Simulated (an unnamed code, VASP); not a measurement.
# K2S in two plane-wave programs, part 2 of 2

Wanted: the spread between two codes on one cell, functional and k mesh. The cell is taken from a series of VASP runs on this material, whose earlier steps may have relaxed, scaled or displaced it; both programs get it as it stands.

VASP 6.6.1 and the unnamed code.

So far. Step 4 (Comparison): The walks stopped with -0.03 GPa left in the unnamed code and 0.02 GPa in VASP; each walk ends within a tolerance, so the volume difference is uncertain by about these residues over the bulk modulus, most in soft cells.

**5. The unnamed code: relaxation of cell and atoms, PBEsol with D3(BJ)**

Level of this step: the unnamed code beside VASP: Kohn-Sham DFT, plane waves, PBEsol with D3(BJ) (unnamed code).

The relaxed volume is the usual yardstick between codes: its relative difference is about their pressure difference at one cell divided by the bulk modulus. The cell compared in this pair holds 93.42 Å³, against 93.23 Å³ for the pair before.

The cell is taken from a series of VASP runs on this material, whose earlier steps may have relaxed, scaled or displaced it; both programs get it as it stands.

input.yaml reads:

```yaml
crystal:
  lattice:
    - [0.0, 3.6013836202, 3.6013836202]
    - [3.6013836202, 0.0, 3.6013836202]
    - [3.6013836202, 3.6013836202, 0.0]
  atoms:
    - { symbol: K, position: [0.75, 0.75, 0.75] }
    - { symbol: K, position: [0.25, 0.25, 0.25] }
    - { symbol: S, position: [0.0, 0.0, 0.0] }
hamiltonian:
  xc: pbesol
  pseudopotentials: { kind: paw }
  dispersion: d3bj
kpoints:
  mp_grid: { grid: [6, 6, 6] }
scf:
  occupations: { method: gaussian, width: 0.03 }
relax:
  f_tol: 0.01
  max_steps: 60
  cell: { stress_tol: 0.05 }
output:
  forces: true
  stress: true
```

Launch:

```
dft run input.yaml --threads 4 --pin off --max-ram 9216MiB --backend cpu --events-out ev --progress --plain --runs-dir out
```

Numbers of over 12 decimals in the logs are rounded to 6 here.

The program printed:

```text
[...]
Crystal: 3 atoms, lattice volume = 93.420 Å³
Basis set: ecut = 420 eV, 1837 PW (Γ), exchange–correlation on 72×72×72 points (8 copies of the dense FFT grid, shifted against one another)
Bands: 16, of which v1, the nominal top of the filled ones, is band 12 counted from 1 (11 counted from 0)
Symmetry: 48 space group operations
[...]
k-points: 16 of 216
[...]
-0.000000      -0.000000      -0.022160
  P = ⅓ Tr σ = -0.0222 GPa (-0.222 kbar)
--- Relaxed structure (2 steps of the walk, 2 accepted, 1 SCFs on fresh bases) ---
[...]
cell:  # Å, volume = 93.2598 Å³
    - [0, 3.599329, 3.599329]
    - [3.599329, 0, 3.599329]
    - [3.599329, 3.599329, 0]
  atoms:
    - { symbol: K, position: [0.750000, 0.750000, 0.750000] }
    - { symbol: K, position: [0.25, 0.25, 0.25] }
    - { symbol: S, position: [0, 0, 0] }
[key lines of the parts left out:]
SCF converged after 4 iterations
Free energy (F): -3920.888696 eV
Fermi energy:    4.319003 eV
```

Run time: 1.1 s. Hardware: 4 threads of Arm Neoverse V2, shared host; peak memory 0.35 GiB.

**6. VASP: relaxation of cell and atoms, PBEsol with D3(BJ)**

The same cell, functional, mesh and smearing now go to VASP, with its own data sets and cutoff.

INCAR reads:

```
SYSTEM = K2S
PREC = Accurate
ENCUT = 450
EDIFF = 1E-06
NELM = 100
ISMEAR = 0
SIGMA = 0.03
LREAL = .FALSE.
ALGO = Normal
GGA = PS
IVDW = 12
NBANDS = 18
LORBIT = 11
LWAVE = .FALSE.
LCHARG = .FALSE.
KPAR = 4
IBRION = 2
NSW = 50
ISIF = 3
EDIFFG = -0.006
```

POSCAR reads:

```
K2S
1.0
    0.0000000000      3.6013836202      3.6013836202
    3.6013836202      0.0000000000      3.6013836202
    3.6013836202      3.6013836202      0.0000000000
K S
2 1
Direct
    0.7500000000      0.7500000000      0.7500000000
    0.2500000000      0.2500000000      0.2500000000
    0.0000000000      0.0000000000      0.0000000000
```

KPOINTS reads:

```
Automatic mesh
0
Gamma
6 6 6
0 0 0
```

The projector-augmented-wave data sets are K_sv and S (PBE family, release 64).

Launch:

```
mpirun -np 4 vasp_std
```

The program printed:

```text
[banner, memory and clock lines left out]
running    4 mpi-ranks, on    1 nodes
[...]
|                                                                             |
|               ----> ADVICE to this user running VASP <----                  |
|                                                                             |
|     You enforced a specific xc type in the INCAR file but a different       |
|     [... a line on the potential file left out ...]
|     I HOPE YOU KNOW WHAT YOU ARE DOING!                                     |
|                                                                             |

 LDA part: xc-table for (Slater+PW92), standard interpolation
 POSCAR, INCAR and KPOINTS ok, starting setup
[...]
entering main loop
       N       E                     dE             d eps       ncg     rms          rms(c)
DAV:   1     0.145293718618E+03    0.14529E+03   -0.10453E+04   576   0.105E+03
DAV:   2    -0.817625352756E+00   -0.14611E+03   -0.14219E+03   674   0.303E+02
DAV:   3    -0.109601348044E+02   -0.10143E+02   -0.10114E+02  1078   0.614E+01
DAV:   4    -0.111593423179E+02   -0.19921E+00   -0.19913E+00   798   0.826E+00
[...]
DAV:  12    -0.984073039620E+01   -0.19256E-03   -0.87777E-04   636   0.102E-01    0.838E-02
DAV:  13    -0.984070867356E+01    0.21723E-04   -0.28513E-04   760   0.569E-02    0.165E-02
DAV:  14    -0.984070946737E+01   -0.79381E-06   -0.55894E-06   678   0.136E-02
   1 F= -.10559923E+02 E0= -.10559923E+02  d E =-.105599E+02
[...]
reached required accuracy - stopping structural energy minimisation
```

Hardware: 4 MPI ranks of AMD EPYC 7R43 (Zen 3), shared host.

Parts of OUTCAR (step 6):

```text
 Edisp (eV)   -0.71921

  Total       0.00805     0.00805     0.00805     0.00000     0.00000    -0.00000
  in kB       0.13806     0.13806     0.13806     0.00000     0.00000    -0.00000
  external pressure =        0.14 kB  Pullay stress =        0.00 kB

 POSITION                                       TOTAL-FORCE (eV/Angst)
 -----------------------------------------------------------------------------------
      5.40208      5.40208      5.40208         0.000000      0.000000      0.000000
      1.80069      1.80069      1.80069        -0.000000     -0.000000      0.000000
      0.00000      0.00000      0.00000        -0.000000      0.000000     -0.000000
 -----------------------------------------------------------------------------------
    total drift:                                0.000000      0.000000      0.000000

  FREE ENERGIE OF THE ION-ELECTRON SYSTEM (eV)
  ---------------------------------------------------
  free  energy   TOTEN  =       -10.5599233343 eV

  energy  without entropy=      -10.5599233343  energy(sigma->0) =      -10.55992333

[... 2 parts as in an earlier step ...]

[... 2 further parts left out ...]
[key lines of the parts left out:]
E-fermi :   0.0012
```

**7. Side by side**

What differs besides the data sets and the points named for the pairs above, as far as they apply: the unnamed code makes its cores anew for this functional, VASP keeps those of its PBE data sets; VASP leaves aspherical gradient terms in its spheres out (LASPH is not set), the unnamed code keeps them. Total energies have different zeros and are not compared.

Both answers:

```csv
quantity,unnamed code,VASP,difference
volume (Å³),93.26,93.42,-0.17 %
"edge a after relaxation, in the typed setting (Å)",5.090,5.093,-0.06 %
```

The walks stopped with -0.02 GPa left in the unnamed code and 0.01 GPa in VASP; each walk ends within a tolerance, so the volume difference is uncertain by about these residues over the bulk modulus, most in soft cells.

**8. Outcome**

```
difference in volume (relaxation of cell and atoms, LDA)                : -0.21 %
difference in volume (relaxation of cell and atoms, PBEsol with D3(BJ)) : -0.17 %
```

The difference in volume is -0.21 % (relaxation of cell and atoms, LDA), within the 1.2 % picked in this series as the mark of a large difference, as far as the stopping tolerances let one tell. How closely two codes agree says nothing of how well the functional describes the real material.

[Lines on the potential files, build, host, timing and source positions are cut from VASP's logs without a mark.]

[Logs are printed without paths, hosts, clocks, repeated set-up lines and the standing remarks that a program may print on its own settings, such as how far it seeks lower states.]

[Hosts, paths, dates, database ids (printed as entryN), source tags and the programs' standing remarks are cut or masked in the printed files.]
